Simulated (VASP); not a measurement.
# Li2FeS2 (P-3m1) in VASP: notebook, part 2 of 3

VASP 6.6.1. The steps go on from the part before.

### 3 Single point, PBEsol+U, collinear spin, ferromagnetic start

This run uses another cell than the first one, of 14.04 Å³/atom.

INCAR reads:

```
ALGO = Normal ; EDIFF = 1E-6
ENCUT = 520 ; GGA = PS
ISIF = 2 ; ISMEAR = -1
ISPIN = 2 ; LASPH = True
LCHARG = False ; LDAU = True
LDAUJ = 0 0 0 ; LDAUL = -1 2 -1
LDAUPRINT = 1 ; LDAUTYPE = 2
LDAUU = 0 2 0 ; LMAXMIX = 4
LORBIT = 11 ; LREAL = False
LWAVE = False ; MAGMOM = 0 0 3.5 0 0
NBANDS = 25 ; NELM = 150
PREC = Accurate ; SIGMA = 0.1
```

KPOINTS reads:

```
k-points
0
Gamma
  8 8 5
```

POSCAR reads:

```
Li2FeS2
1.0
    3.7012704208      0.0000000000      0.0000000000
   -1.8506352104      3.2053940626      0.0000000000
    0.0000000000      0.0000000000      5.9181271456
Li Fe S
2 1 2
Direct
    0.3333333333      0.6666666667      0.3591620000
    0.6666666667      0.3333333333      0.6408380000
    0.0000000000      0.0000000000      0.0000000000
    0.3333333333      0.6666666667      0.7759270000
    0.6666666667      0.3333333333      0.2240730000
```

Potentials or basis: VASP PAW PBE potentials, release 64 (Li_sv, Fe, S).

Run with:

```bash
cat potpaw_PBE.64/Li_sv/POTCAR potpaw_PBE.64/Fe/POTCAR potpaw_PBE.64/S/POTCAR > POTCAR
mpirun -np 1 vasp_std > vasp.out
```

OUTCAR:

```text
EDIFF = 1E-6
   ENCUT = 520
   GGA = PS
   ISIF = 2
   ISMEAR = -1
   ISPIN = 2
   LASPH = True
   LORBIT = 11
   LREAL = False
   NELM = 150
   PREC = Accurate

 ion  position               nearest neighbor table
   1  0.333  0.667  0.359-   5 2.28   5 2.28   5 2.28   4 2.47
   2  0.667  0.333  0.641-   4 2.28   4 2.28   4 2.28   5 2.47
   3  0.000  0.000  0.000-   4 2.51   5 2.51   5 2.51   4 2.51   5 2.51   4 2.51
   4  0.333  0.667  0.776-   2 2.28   2 2.28   2 2.28   1 2.47   3 2.51   3 2.51   3 2.51
   5  0.667  0.333  0.224-   1 2.28   1 2.28   1 2.28   2 2.47   3 2.51   3 2.51   3 2.51

  LATTYP: Found a hexagonal cell.
 ALAT       =     3.7012704208
 C/A-ratio  =     1.5989448143

  Lattice vectors:

 A1 = (   3.7012704208,   0.0000000000,   0.0000000000)
 A2 = (  -1.8506352104,   3.2053940626,   0.0000000000)
 A3 = (   0.0000000000,   0.0000000000,   5.9181271456)

Analysis of symmetry for initial positions (statically):
=====================================================================
 Subroutine PRICEL returns:
 Original cell was already a primitive cell.

 Routine SETGRP: Setting up the symmetry group for a
 hexagonal supercell.

 Subroutine GETGRP returns: Found 12 space group operations
 (whereof 12 operations were pure point group operations)
 out of a pool of 24 trial point group operations.

The static configuration has the point symmetry D_3d.

Analysis of symmetry for dynamics (positions and initial velocities):
=====================================================================
 Subroutine PRICEL returns:
 Original cell was already a primitive cell.

 Routine SETGRP: Setting up the symmetry group for a
 hexagonal supercell.

 Subroutine GETGRP returns: Found 12 space group operations
 (whereof 12 operations were pure point group operations)
[... 194 lines left out ...]
  o =  0.9782  v = -0.5959 -0.0000  0.0000 -0.8031 -0.0000  0.0000  0.0000  0.0000  0.0000  0.0000      0.0000  0.0000  0.0000  0.0000  0.0000  0.0000  0.0000  0.0000  0.0000  0.0000

 number of electron      25.9999987 magnetization       3.9998834

 Free energy of the ion-electron system (eV)
  ---------------------------------------------------
  ext. energy  EPLUGINS =         0.00000000
  ---------------------------------------------------
  free energy    TOTEN  =       -24.35327566 eV

  energy without entropy =      -24.28977438  energy(sigma->0) =      -24.32152502

 E-fermi :   4.9767     XC(G=0): -10.1734

 val. band max:        4.9370274639   @ k =   0.1250   0.1250   0.2000
 cond. band min:       4.9817759153   @ k =   0.1250   0.1250   0.0000
 fundamental gap:      0.0447484514
 Fermi energy:         4.9767302642

 spin component 1

 k-point     1 :       0.0000    0.0000    0.0000
  band No.  band energies     occupation
      1     -39.9140      1.00000
      2     -39.8736      1.00000
      3      -9.0996      1.00000
      4      -7.7088      1.00000
      5      -1.3533      1.00000
      6      -0.4731      1.00000
[... 1337 lines left out ...]
     24      15.3107      0.00000
     25      16.3764      0.00000

 [... further k-points ...]
[... 5 lines left out ...]
  --------------------------------------------------------------------------------------
  -------------------------------------------------------------------------------------
  Total        1.8361136      1.8361134      1.5781412      0.0000000      0.0000000     -0.0000000
  in kB       41.8980292     41.8980253     36.0113910      0.0000000      0.0000000     -0.0000000
  external PRESSURE =      39.9358152 kB  Pullay stress =       0.0000000 kB

 VOLUME and BASIS-vectors are now :
 -----------------------------------------------------------------------------
  energy-cutoff  :      520.00
  volume of cell :       70.21
      direct lattice vectors                 reciprocal lattice vectors
     3.701270421  0.000000000  0.000000000     0.270177503  0.155987061  0.000000000
    -1.850635210  3.205394063  0.000000000     0.000000000  0.311974123  0.000000000
     0.000000000  0.000000000  5.918127146     0.000000000  0.000000000  0.168972375

 POSITION                                       TOTAL-FORCE (eV/Angst)
 -----------------------------------------------------------------------------------
     -0.00000      2.13693      2.12557        -0.000000      0.000000      0.131318
      1.85064      1.06846      3.79256         0.000000      0.000000     -0.131318
      0.00000      0.00000      0.00000        -0.000000      0.000000      0.000000
     -0.00000      2.13693      4.59203         0.000000     -0.000000     -0.048531
      1.85064      1.06846      1.32609        -0.000000      0.000000      0.048531
 -----------------------------------------------------------------------------------
    total drift:                                0.000000     -0.000000     -0.000000

  FREE ENERGIE OF THE ION-ELECTRON SYSTEM (eV)
  ---------------------------------------------------
  free  energy   TOTEN  =       -24.3532756617 eV

  energy  without entropy=      -24.2897743818  energy(sigma->0) =      -24.32152502

 total charge

# of ion       s       p       d       tot
------------------------------------------
    1        2.031   0.088   0.000   2.119
    2        2.031   0.088   0.000   2.119
    3        0.319   0.356   6.064   6.739
    4        1.311   2.468   0.000   3.778
    5        1.311   2.468   0.000   3.778
--------------------------------------------------
tot          7.002   5.467   6.064  18.533

 magnetization (x)

# of ion       s       p       d       tot
------------------------------------------
    1        0.003   0.007   0.000   0.010
    2        0.003   0.007   0.000   0.010
    3        0.019   0.023   3.477   3.519
    4        0.015   0.113   0.000   0.128
    5        0.015   0.113   0.000   0.128
--------------------------------------------------
tot          0.056   0.262   3.477   3.794
```

OSZICAR:

```text
N       E                     dE             d eps       ncg     rms          rms(c)
DAV:   1     0.171562809795E+03    0.17156E+03   -0.10840E+04  4000   0.106E+03
DAV:   2    -0.680291659763E+01   -0.17837E+03   -0.16448E+03  4211   0.264E+02
DAV:   3    -0.267012198411E+02   -0.19898E+02   -0.19538E+02  6463   0.786E+01
DAV:   4    -0.277320590936E+02   -0.10308E+01   -0.10135E+01  5903   0.171E+01
DAV:   5    -0.277943063470E+02   -0.62247E-01   -0.62219E-01  5824   0.412E+00    0.176E+01
DAV:   6    -0.285482590451E+02   -0.75395E+00   -0.53847E+01  5288   0.743E+01    0.394E+01
DAV:   7    -0.242557368677E+02    0.42925E+01   -0.29290E+01  4813   0.648E+01    0.905E+00
DAV:   8    -0.243843243433E+02   -0.12859E+00   -0.12574E+00  5681   0.950E+00    0.419E+00
DAV:   9    -0.243130692335E+02    0.71255E-01   -0.65824E-01  6009   0.996E+00    0.194E+00
DAV:  10    -0.243601207713E+02   -0.47052E-01   -0.17266E-01  5702   0.231E+00    0.137E+00
DAV:  11    -0.243521033492E+02    0.80174E-02   -0.24812E-02  5752   0.248E+00    0.497E-01
DAV:  12    -0.243522749994E+02   -0.17165E-03   -0.17792E-02  6024   0.166E+00    0.233E-01
DAV:  13    -0.243530360701E+02   -0.76107E-03   -0.23175E-03  5387   0.254E-01    0.178E-01
DAV:  14    -0.243531281047E+02   -0.92035E-04   -0.30208E-04  5896   0.147E-01    0.111E-01
DAV:  15    -0.243532667015E+02   -0.13860E-03   -0.49387E-04  6082   0.144E-01    0.379E-02
DAV:  16    -0.243532777131E+02   -0.11012E-04   -0.43675E-05  6171   0.561E-02    0.244E-02
DAV:  17    -0.243532763568E+02    0.13563E-05   -0.28860E-06  4654   0.131E-02    0.108E-02
DAV:  18    -0.243532756617E+02    0.69515E-06   -0.15071E-06  3286   0.997E-03
   1 F= -.24353276E+02 E0= -.24321525E+02  d E =-.635013E-01  mag=     4.0000
```

stdout:

```text
POSCAR found type information on POSCAR LiFeS
 POSCAR found :  3 types and       5 ions
 scaLAPACK will be used
 -----------------------------------------------------------------------------
|                                                                             |
|                                                                             |
|     You enforced a specific xc type in the INCAR file but a different       |
|     I HOPE YOU KNOW WHAT YOU ARE DOING!                                     |
|                                                                             |
 -----------------------------------------------------------------------------

 LDA part: xc-table for (Slater+PW92), standard interpolation
 POSCAR, INCAR and KPOINTS ok, starting setup
 FFT: planning ... GRIDC
 FFT: planning ... GRID_SOFT
 FFT: planning ... GRID
 WAVECAR not read
 entering main loop
```

Run time: 70 s. Hardware: 1 thread of Intel Xeon 6975P-C (Granite Rapids), shared host; peak memory 0.27 GiB.

What came out:

| Property | Result |
| --- | --- |
| Free energy | -24.3533 eV |
| Largest force | 0.131 eV/Å |
| Band gap on the k mesh | zero (filled and empty bands overlap) |
| Net moment | 4.00 μB per cell |
| Site moments | Li +0.01; Fe +3.52; S +0.13 μB |
| Valence electrons inside the program's atomic spheres | Li 2.12; Fe 6.74; S 3.78 |

Forces in eV/Å, atoms in the order of the input:
```
Li   0.000  0.000  0.131
Li   0.000  0.000 -0.131
Fe   0.000  0.000  0.000
S    0.000  0.000 -0.049
S    0.000  0.000  0.049
```

Eigenvalues of the final occupation matrices:
```csv
site,spin,trace,eigenvalues
site 3 d,1,4.78,0.94 0.94 0.94 0.98 0.98
site 3 d,2,1.30,0.06 0.16 0.16 0.46 0.46
```

Caveat: the cutoff is under 1.25 times the usual one of these potentials, so pressure, stress and relaxed cells hold a basis-set (Pulay) error; the PAW data sets were made with another functional, which shifts forces and pressure a little; a cell with one magnetic atom can't hold antiferromagnetic order, which such compounds often take.

### 4 Single point, PBEsol+U, collinear spin, ferromagnetic start

This run uses another cell than the first one, of 14.65 Å³/atom.

INCAR reads:

```
SYSTEM = Li2FeS2
PREC = Accurate
ENCUT = 520
EDIFF = 1E-6
ISMEAR = -1
SIGMA = 0.1
LREAL = .FALSE.
LASPH = .TRUE.
NELM = 150
ALGO = Normal
ISIF = 2
LWAVE = .FALSE.
LCHARG = .FALSE.
ISPIN = 2
MAGMOM = 0 0 3.5 0 0
LORBIT = 11
LMAXMIX = 4
LDAU = .TRUE.
LDAUTYPE = 2
LDAUL = -1 2 -1
LDAUU = 0 2 0
LDAUJ = 0 0 0
LDAUPRINT = 1
GGA = PS
NBANDS = 25
```

KPOINTS reads:

```
Automatic mesh
0
G
  8 8 5
  0 0 0
```

POSCAR: that of step 3 with these lines changed.

```diff
@@ -2,5 +2,5 @@
 1.0
-    3.7012704208      0.0000000000      0.0000000000
-   -1.8506352104      3.2053940626      0.0000000000
-    0.0000000000      0.0000000000      5.9181271456
+    3.7541528572      0.0000000000      0.0000000000
+   -1.8770764286      3.2511915938      0.0000000000
+    0.0000000000      0.0000000000      6.0026832431
 Li Fe S
```

Run with:

```bash
cat potpaw_PBE.64/Li_sv/POTCAR potpaw_PBE.64/Fe/POTCAR potpaw_PBE.64/S/POTCAR > POTCAR
mpirun -np 1 vasp_std > vasp.out
```

Run time: 75 s. Hardware: 1 thread of Intel Xeon 6975P-C (Granite Rapids), shared host; peak memory 0.27 GiB.

The run converged. Its results:

* Free energy: -24.3995 eV
* Largest force: 0.077 eV/Å
* Band gap on the k mesh: zero (filled and empty bands overlap)
* Net moment: 4.00 μB per cell
* Site moments: Li +0.01; Fe +3.54; S +0.12 μB
* Valence electrons inside the program's atomic spheres: Li 2.11; Fe 6.68; S 3.76

Forces in eV/Å, atoms in the order of the input:
```
Li   0.000  0.000  0.077
Li   0.000  0.000 -0.077
Fe   0.000  0.000  0.000
S    0.000  0.000  0.039
S    0.000  0.000 -0.039
```

Levels at points of the mesh, in eV from the Fermi level:
Spin up:
```
           k point  band 12  band 13  band 14  band 15  band 16  band 17  band 18  band 19
(0.00, 0.00, 0.00)    -1.60    -1.22    -1.02    -1.02     2.72     3.67     5.24     5.24
(0.50, 0.00, 0.00)    -3.43    -3.41    -1.53    -0.89     3.45     4.01     4.49     5.35
```
Spin down:
| k point | band 9 | band 10 | band 11 | band 12 | band 13 | band 14 |
| --- | --- | --- | --- | --- | --- | --- |
| (0.00, 0.00, 0.00) | -1.40 | -1.04 | -0.44 | -0.44 | 0.85 | 1.79 |
| (0.50, 0.00, 0.00) | -3.09 | -2.84 | -0.41 | 0.32 | 1.04 | 1.82 |

Eigenvalues of the final occupation matrices:
| site | spin | trace | eigenvalues |
| --- | --- | --- | --- |
| site 3 d | 1 | 4.78 | 0.94 0.94 0.95 0.98 0.98 |
| site 3 d | 2 | 1.28 | 0.06 0.15 0.15 0.46 0.46 |

Caveat: the cutoff is under 1.25 times the usual one of these potentials, so pressure, stress and relaxed cells hold a basis-set (Pulay) error; the PAW data sets were made with another functional, which shifts forces and pressure a little; a cell with one magnetic atom can't hold antiferromagnetic order, which such compounds often take. The state reached can hang on the start; a lower one may exist.

### 5 Single point, PBEsol+U, collinear spin, ferromagnetic start

This run uses another cell than the first one, of 15.26 Å³/atom.

INCAR reads:

```
SYSTEM = Li2FeS2
ALGO = Normal
EDIFF = 1E-6
ENCUT = 520
GGA = PS
ISIF = 2
ISMEAR = -1
ISPIN = 2
LASPH = .TRUE.
LCHARG = .FALSE.
LDAU = .TRUE.
LDAUJ = 0 0 0
LDAUL = -1 2 -1
LDAUPRINT = 1
LDAUTYPE = 2
LDAUU = 0 2 0
LMAXMIX = 4
LORBIT = 11
LREAL = .FALSE.
LWAVE = .FALSE.
MAGMOM = 0 0 3.5 0 0
NBANDS = 25
NELM = 150
PREC = Accurate
SIGMA = 0.1
```

KPOINTS reads:

```
k-points
0
G
  8 8 5
  0 0 0
```

POSCAR: that of step 4 with these lines changed.

```diff
@@ -2,5 +2,5 @@
 1.0
-    3.7541528572      0.0000000000      0.0000000000
-   -1.8770764286      3.2511915938      0.0000000000
-    0.0000000000      0.0000000000      6.0026832431
+    3.8055860000      0.0000000000      0.0000000000
+   -1.9027930000      3.2957340000      0.0000000000
+    0.0000000000      0.0000000000      6.0849220000
 Li Fe S
```

Run with:

```bash
cat potpaw_PBE.64/Li_sv/POTCAR potpaw_PBE.64/Fe/POTCAR potpaw_PBE.64/S/POTCAR > POTCAR
mpirun -np 1 vasp_std > vasp.out
```

Run time: 75 s. Hardware: 1 thread of Intel Xeon 6975P-C (Granite Rapids), shared host; peak memory 0.28 GiB.

Results (log left out):

```
Free energy                                           : -24.3899 eV
Largest force                                         : 0.109 eV/Å
Band gap on the k mesh                                : zero (filled and empty bands overlap)
Net moment                                            : 4.00 μB per cell
Site moments                                          : Li +0.01; Fe +3.55; S +0.12 μB
Valence electrons inside the program's atomic spheres : Li 2.10; Fe 6.63; S 3.75
```

Forces on the atoms (eV/Å):
```
Li   0.000  0.000  0.029
Li   0.000  0.000 -0.029
Fe   0.000  0.000  0.000
S    0.000  0.000  0.109
S    0.000  0.000 -0.109
```

Levels at points of the mesh, in eV from the Fermi level:
Spin up:
```
           k point  band 13  band 14  band 15  band 16  band 17  band 18
(0.00, 0.00, 0.00)    -1.20    -1.06    -1.06     2.47     3.60     5.24
(0.50, 0.00, 0.00)    -3.29    -1.56    -0.93     3.33     3.99     4.40
```
Spin down:
| k point | band 7 | band 8 | band 9 | band 10 | band 11 | band 12 | band 13 | band 14 | band 15 | band 16 |
| --- | --- | --- | --- | --- | --- | --- | --- | --- | --- | --- |
| (0.00, 0.00, 0.00) | -2.79 | -1.38 | -1.38 | -1.03 | -0.41 | -0.41 | 0.89 | 1.76 | 1.76 | 2.91 |
| (0.50, 0.00, 0.00) | -3.11 | -3.11 | -2.95 | -2.72 | -0.38 | 0.31 | 1.07 | 1.78 | 1.85 | 4.21 |

Eigenvalues of the final occupation matrices:
```tsv
site	spin	trace	eigenvalues
site 3 d	1	4.78	0.94 0.94 0.95 0.97 0.97
site 3 d	2	1.26	0.05 0.15 0.15 0.46 0.46
```

Caveat: the cutoff is under 1.25 times the usual one of these potentials, so pressure, stress and relaxed cells hold a basis-set (Pulay) error; the PAW data sets were made with another functional, which shifts forces and pressure a little; a cell with one magnetic atom can't hold antiferromagnetic order, which such compounds often take. The state reached can hang on the start; a lower one may exist.

(Part 2 of 3 ends here.)

The gap in the log of VASP goes by the Fermi energy; the results here count the filled bands.